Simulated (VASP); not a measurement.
# Ca3Mg (Pm-3m) in VASP: relaxation of volume and atoms at fixed shape with PBEsol

Aim: the relaxation of volume and atoms at fixed shape of Ca3Mg with PBEsol.

Program: VASP 6.6.1. These are calculated values, not measurements. Logs are shortened: lines on timing, memory, paths and dates and some standing lists are left out, and cuts for length are marked.

## (1) The cell of the first run

It takes space group Pm-3m (No. 221, cubic). Conventional cell: a = 5.289 Å, b = 5.289 Å, c = 5.289 Å, α = 90.00°, β = 90.00°, γ = 90.00°. Within 4.9 Å of Ca (site symmetry 4/mmm) lie 8 Ca at 3.74 Å and 4 Mg at 3.74 Å. Within 4.9 Å of Mg (site symmetry m-3m) lie 12 Ca at 3.74 Å.

## (2) Relaxation of volume and atoms at fixed shape, PBEsol

INCAR reads:

```
  PREC = Accurate
  ENCUT = 600
  EDIFF = 1E-7
  ISMEAR = -1
  SIGMA = 0.05
  LREAL = False
  LASPH = True
  NELM = 120
  ALGO = Normal
  ISIF = 8
  LWAVE = False
  LCHARG = False
  GGA = PS
  IBRION = 2
  NSW = 50
  EDIFFG = -0.02
  GGA_COMPAT = False
  NELMIN = 4
```

KPOINTS reads:

```
Automatic mesh
0
Gamma
  4 4 4
```

POSCAR reads:

```
Ca3Mg
1.0
    5.2888134300      0.0000000000      0.0000000000
    0.0000000000      5.2888134300      0.0000000000
    0.0000000000      0.0000000000      5.2888134300
Ca Mg
3 1
Direct
    0.5000000000      0.5000000000      0.0000000000
    0.5000000000      0.0000000000      0.5000000000
    0.0000000000      0.5000000000      0.5000000000
    0.0000000000      0.0000000000      0.0000000000
```

Potentials or basis: VASP PAW PBE potentials, release 64 (Ca_sv, Mg).

Launch:

```
> cat potpaw_PBE.64/Ca_sv/POTCAR potpaw_PBE.64/Mg/POTCAR > POTCAR
> mpirun -np 1 vasp_std > vasp.out
```

OUTCAR:

```text
PREC = Accurate
   ENCUT = 600
   EDIFF = 1E-7
   ISMEAR = -1
   LREAL = False
   LASPH = True
   NELM = 120
   ISIF = 8
   GGA = PS
   IBRION = 2
   NSW = 50
   EDIFFG = -0.02
   NELMIN = 4

 ion  position               nearest neighbor table
   1  0.500  0.500  0.000-
   2  0.500  0.000  0.500-
   3  0.000  0.500  0.500-
   4  0.000  0.000  0.000-

  LATTYP: Found a simple cubic cell.
 ALAT       =     5.2888134300

  Lattice vectors:

 A1 = (   5.2888134300,   0.0000000000,   0.0000000000)
 A2 = (   0.0000000000,   5.2888134300,   0.0000000000)
 A3 = (   0.0000000000,   0.0000000000,   5.2888134300)

Analysis of symmetry for initial positions (statically):
=====================================================================
 Subroutine PRICEL returns:
 Original cell was already a primitive cell.

 Routine SETGRP: Setting up the symmetry group for a
 simple cubic supercell.

 Subroutine GETGRP returns: Found 48 space group operations
 (whereof 48 operations were pure point group operations)
 out of a pool of 48 trial point group operations.

The static configuration has the point symmetry O_h .

Analysis of symmetry for dynamics (positions and initial velocities):
=====================================================================
 Subroutine PRICEL returns:
 Original cell was already a primitive cell.

 Routine SETGRP: Setting up the symmetry group for a
 simple cubic supercell.

 Subroutine GETGRP returns: Found 48 space group operations
 (whereof 48 operations were pure point group operations)
 out of a pool of 48 trial point group operations.

The dynamic configuration has the point symmetry O_h .

 Subroutine INISYM returns: Found 48 space group operations
 (whereof 48 operations are pure point group operations),
 and found     1 'primitive' translations

----------------------------------------------------------------------------------------

                                     Primitive cell

  volume of cell :     147.9363

  direct lattice vectors                    reciprocal lattice vectors
     5.288813430  0.000000000  0.000000000     0.189078328  0.000000000  0.000000000
     0.000000000  5.288813430  0.000000000     0.000000000  0.189078328  0.000000000
     0.000000000  0.000000000  5.288813430     0.000000000  0.000000000  0.189078328

  length of vectors
     5.288813430  5.288813430  5.288813430     0.189078328  0.189078328  0.189078328

  position of ions in fractional coordinates (direct lattice)
     0.500000000  0.500000000  0.000000000
     0.500000000  0.000000000  0.500000000
     0.000000000  0.500000000  0.500000000
     0.000000000  0.000000000  0.000000000

  ion indices of the primitive-cell ions
   primitive index   ion index
                 1           1
                 2           2
                 3           3
                 4           4

----------------------------------------------------------------------------------------

 KPOINTS: Automatic mesh

Automatic generation of k-mesh.
 Grid dimensions read from file:
 generate k-points for:    4    4    4

 Generating k-lattice:

  Cartesian coordinates                     Fractional coordinates (reciprocal lattice)
     0.047269582  0.000000000  0.000000000     0.250000000  0.000000000  0.000000000
     0.000000000  0.047269582  0.000000000     0.000000000  0.250000000  0.000000000
     0.000000000  0.000000000  0.047269582     0.000000000  0.000000000  0.250000000

  Length of vectors
     0.047269582  0.047269582  0.047269582

  Shift w.r.t. Gamma in fractional coordinates (k-lattice)
     0.000000000  0.000000000  0.000000000

 Subroutine IBZKPT returns following result:
 ===========================================

 Found     10 irreducible k-points:

 Following reciprocal coordinates:
            Coordinates               Weight
  0.000000  0.000000  0.000000      1.000000
  0.250000  0.000000  0.000000      6.000000
  0.500000  0.000000  0.000000      3.000000
  0.250000  0.250000  0.000000     12.000000
  0.500000  0.250000  0.000000     12.000000
  0.500000  0.500000  0.000000      3.000000
  0.250000  0.250000  0.250000      8.000000
  0.500000  0.250000  0.250000     12.000000
  0.500000  0.500000  0.250000      6.000000
  0.500000  0.500000  0.500000      1.000000
   k-points           NKPTS =     10   k-points in BZ     NKDIM =     10   number of bands    NBANDS=     20
   number of dos      NEDOS =    301   number of ions     NIONS =      4
   total plane-waves  NPLWV =  74088
   dimension x,y,z NGX =    42 NGY =   42 NGZ =   42
   dimension x,y,z NGXF=    84 NGYF=   84 NGZF=   84
   ions per type =               3   1
   NGX,Y,Z   is equivalent  to a cutoff of  13.20, 13.20, 13.20 a.u.
   NGXF,Y,Z  is equivalent  to a cutoff of  26.40, 26.40, 26.40 a.u.
 SYSTEM =  unknown system
   PREC   = accura    normal or accurate (medium, high low for compatibility)
   ISTART =      0    job   : 0-new  1-cont  2-samecut
   ICHARG =      2    charge: 1-file 2-atom 10-const
   ISPIN  =      1    spin polarized calculation?
   LNONCOLLINEAR =      F non collinear calculations
   LSORBIT =      F    spin-orbit coupling
   LASPH  =      T    aspherical Exc in radial PAW
   ENCUT  =  600.0 eV  44.10 Ry    6.64 a.u.  10.56 10.56 10.56*2*pi/ulx,y,z
   NELM   =    120;   NELMIN=  4; NELMDL= -5     # of ELM steps
   EDIFF  = 0.1E-06   stopping-criterion for ELM
   LREAL  =      F    real-space projection
   EDIFFG = -.2E-01   stopping-criterion for IOM
   NSW    =     50    number of steps for IOM
   IBRION =      2    ionic relax: 0-MD 1-quasi-New 2-CG
   NFREE  =      1    steps in history (QN), initial steepest desc. (CG)
   ISIF   =      8    stress and relaxation
   ISYM   =      2    0-nonsym 1-usesym 2-fastsym
   POTIM  = 0.5000    time-step for ionic-motion
   TEBEG  =    0.0;   TEEND  =   0.0 temperature during run
   PSTRESS=    0.0 pullay stress
   NELECT =      32.0000    total number of electrons
   NUPDOWN=      -1.0000    fix difference up-down
   EMIN   =  10.00;   EMAX   =-10.00  energy-range for DOS
   EFERMI =   0.00;   METHOD = LEGACY
   ISMEAR =    -1;   SIGMA  =   0.05  broadening in eV -4-tet -1-fermi 0-gaus
   EFERMI_NEDOS =   21; number of points for ismear=-14 and -15
   IALGO  =     38    algorithm
   IMIX   =      4    mixing-type and parameters
     AMIX     =   0.40;   BMIX     =  1.00
     AMIX_MAG =   1.60;   BMIX_MAG =  1.00
  volume/ion in A,a.u.               =      36.98       249.58
  Fermi-wavevector in a.u.,A,eV,Ry     =   0.982728  1.857086 13.139880  0.965754
  Thomas-Fermi vector in A             =   2.113832
   LORBIT       =      0    0 simple, 1 ext, 2 COOP (PROOUT), +10 PAW based schemes
   GGA     = PS    functional components
   LHFCALC =     F    Hartree Fock is set to
   AEXX    =    0.0000 exact exchange contribution
   IVDW    =     0    specifies the selected vdW correction
   LEPSILON=     F    determine dielectric tensor
   LRPA    =     F    only Hartree local field effects (RPA)
 conjugate gradient relaxation of ions
 non-spin polarized calculation
  energy-cutoff  :      600.00
  volume of cell :      147.94
 maximum number of plane-waves:      4972
   NGX = 21   NGY = 21   NGZ = 21

--------------------------------------- Ionic step        1  -------------------------------------------

 number of electron      31.9999991 magnetization

 Free energy of the ion-electron system (eV)
  ---------------------------------------------------
  ext. energy  EPLUGINS =         0.00000000
  ---------------------------------------------------
  free energy    TOTEN  =        -8.22758350 eV

  energy without entropy =       -8.18986820  energy(sigma->0) =       -8.20872585

------------------------ aborting loop because EDIFF is reached ----------------------------------------

  FORCE on cell =-STRESS in cart. coord.  units (eV):
  Direction    XX          YY          ZZ          XY          YZ          ZX
  --------------------------------------------------------------------------------------
  -------------------------------------------------------------------------------------
  Total       -0.9379377     -0.9379377     -0.9379377     -0.0000000      0.0000000      0.0000000
  in kB      -10.1580380    -10.1580380    -10.1580380     -0.0000000      0.0000000      0.0000000
  external PRESSURE =     -10.1580380 kB  Pullay stress =       0.0000000 kB

 VOLUME and BASIS-vectors are now :
 -----------------------------------------------------------------------------
  energy-cutoff  :      600.00
  volume of cell :      147.94
      direct lattice vectors                 reciprocal lattice vectors
     5.288813430  0.000000000  0.000000000     0.189078328  0.000000000  0.000000000
     0.000000000  5.288813430  0.000000000     0.000000000  0.189078328  0.000000000
     0.000000000  0.000000000  5.288813430     0.000000000  0.000000000  0.189078328
[... 39 lines left out ...]
 POSITION                                       TOTAL-FORCE (eV/Angst)
 -----------------------------------------------------------------------------------
      2.61449      2.61449      0.00000         0.000000      0.000000      0.000000
      2.61449      0.00000      2.61449         0.000000      0.000000      0.000000
      0.00000      2.61449      2.61449         0.000000      0.000000      0.000000
      0.00000      0.00000      0.00000         0.000000      0.000000      0.000000
 -----------------------------------------------------------------------------------
    total drift:                                0.000000     -0.000000     -0.000000

  FREE ENERGIE OF THE ION-ELECTRON SYSTEM (eV)
  ---------------------------------------------------
  free  energy   TOTEN  =        -8.2495216588 eV

  energy  without entropy=       -8.2123450131  energy(sigma->0) =       -8.23093334

--------------------------------------- Ionic step        3  -------------------------------------------

 number of electron      32.0000003 magnetization

 Free energy of the ion-electron system (eV)
  ---------------------------------------------------
  ext. energy  EPLUGINS =         0.00000000
  ---------------------------------------------------
  free energy    TOTEN  =        -8.25270253 eV

  energy without entropy =       -8.21574376  energy(sigma->0) =       -8.23422314

 E-fermi :   2.1800     XC(G=0):  -8.1408

 val. band max:        2.1790810455   @ k =   0.5000   0.5000   0.2500
 cond. band min:       2.1980439057   @ k =   0.2500   0.2500   0.0000
 fundamental gap:      0.0189628603
 Fermi energy:         2.1800415984

 k-point     1 :       0.0000    0.0000    0.0000
  band No.  band energies     occupation
      1     -39.4362      2.00000
      2     -39.4045      2.00000
      3     -39.4045      2.00000
      4     -20.5930      2.00000
      5     -20.5930      2.00000
      6     -20.5930      2.00000
[... 12 lines left out ...]
     19       3.0561      0.00000
     20       3.0707      0.00000
[... 227 lines left out ...]
 POSITION                                       TOTAL-FORCE (eV/Angst)
 -----------------------------------------------------------------------------------
      2.59904      2.59904      0.00000         0.000000      0.000000      0.000000
      2.59904      0.00000      2.59904         0.000000      0.000000      0.000000
      0.00000      2.59904      2.59904         0.000000      0.000000      0.000000
      0.00000      0.00000      0.00000         0.000000      0.000000      0.000000
 -----------------------------------------------------------------------------------
    total drift:                                0.000000     -0.000000     -0.000000

  FREE ENERGIE OF THE ION-ELECTRON SYSTEM (eV)
  ---------------------------------------------------
  free  energy   TOTEN  =        -8.2527025264 eV

  energy  without entropy=       -8.2157437561  energy(sigma->0) =       -8.23422314

 reached required accuracy - stopping structural energy minimisation
```

Wall time 1.9 min (1 thread of AMD EPYC (Zen 3), shared host); peak memory 0.25 GiB.

What came out:

```
Free energy                           : -8.2527 eV
Relaxed volume                        : 35.11 Å³/atom
Relaxed cell                          : a = 5.198 Å, b = 5.198 Å, c = 5.198 Å, α = 90.00°, β = 90.00°, γ = 90.00°
Space group after relaxing (to 0.1 Å) : Pm-3m (No. 221)
Energy gained by relaxing             : 6.3 meV/atom
Ionic steps                           : 3
Pressure after relaxing               : 0.0 GPa
Band gap on the k mesh                : zero (bands 16 and 17 overlap by 0.82 eV)
```

The path:
| step | energy change (eV) | largest force (eV/Å) | pressure (GPa) | volume (Å³) |
| --- | --- | --- | --- | --- |
| 1 | 0.0000 | 0.0000 | -1.02 | 147.94 |
| 2 | -0.0219 | 0.0000 | -0.38 | 142.97 |
| 3 | -0.0251 | 0.0000 | -0.02 | 140.45 |

Final structure:
```cif
data_structure
_symmetry_space_group_name_H-M 'P 1'
_symmetry_Int_Tables_number 1
_cell_length_a 5.1981
_cell_length_b 5.1981
_cell_length_c 5.1981
_cell_angle_alpha 90.000
_cell_angle_beta 90.000
_cell_angle_gamma 90.000
_cell_volume 140.45
loop_
_atom_site_label
_atom_site_type_symbol
_atom_site_fract_x
_atom_site_fract_y
_atom_site_fract_z
_atom_site_occupancy
Ca1 Ca 0.50000 0.50000 0.00000 1
Ca2 Ca 0.50000 0.00000 0.50000 1
Ca3 Ca 0.00000 0.50000 0.50000 1
Mg1 Mg 0.00000 0.00000 0.00000 1
```

Levels at points of the mesh, in eV from the Fermi level:
| k point | band 13 | band 14 | band 15 | band 16 | band 17 | band 18 | band 19 | band 20 |
| --- | --- | --- | --- | --- | --- | --- | --- | --- |
| (0.00, 0.00, 0.00) | -4.66 | -1.05 | 0.04 | 0.04 | 0.88 | 0.88 | 0.88 | 0.89 |
| (0.50, 0.00, 0.00) | -3.40 | -2.91 | -0.08 | 0.37 | 0.37 | 0.96 | 1.31 | 1.36 |
| (0.50, 0.50, 0.00) | -2.51 | -1.75 | -1.75 | -1.27 | 0.49 | 1.05 | 1.46 | 1.46 |
| (0.50, 0.50, 0.50) | -2.27 | -0.67 | -0.67 | -0.67 | -0.41 | -0.41 | -0.41 | 0.08 |

Caveat: the highest band is partly filled, so the run has too few bands; the PAW data sets were made with another functional, which shifts forces and pressure a little.
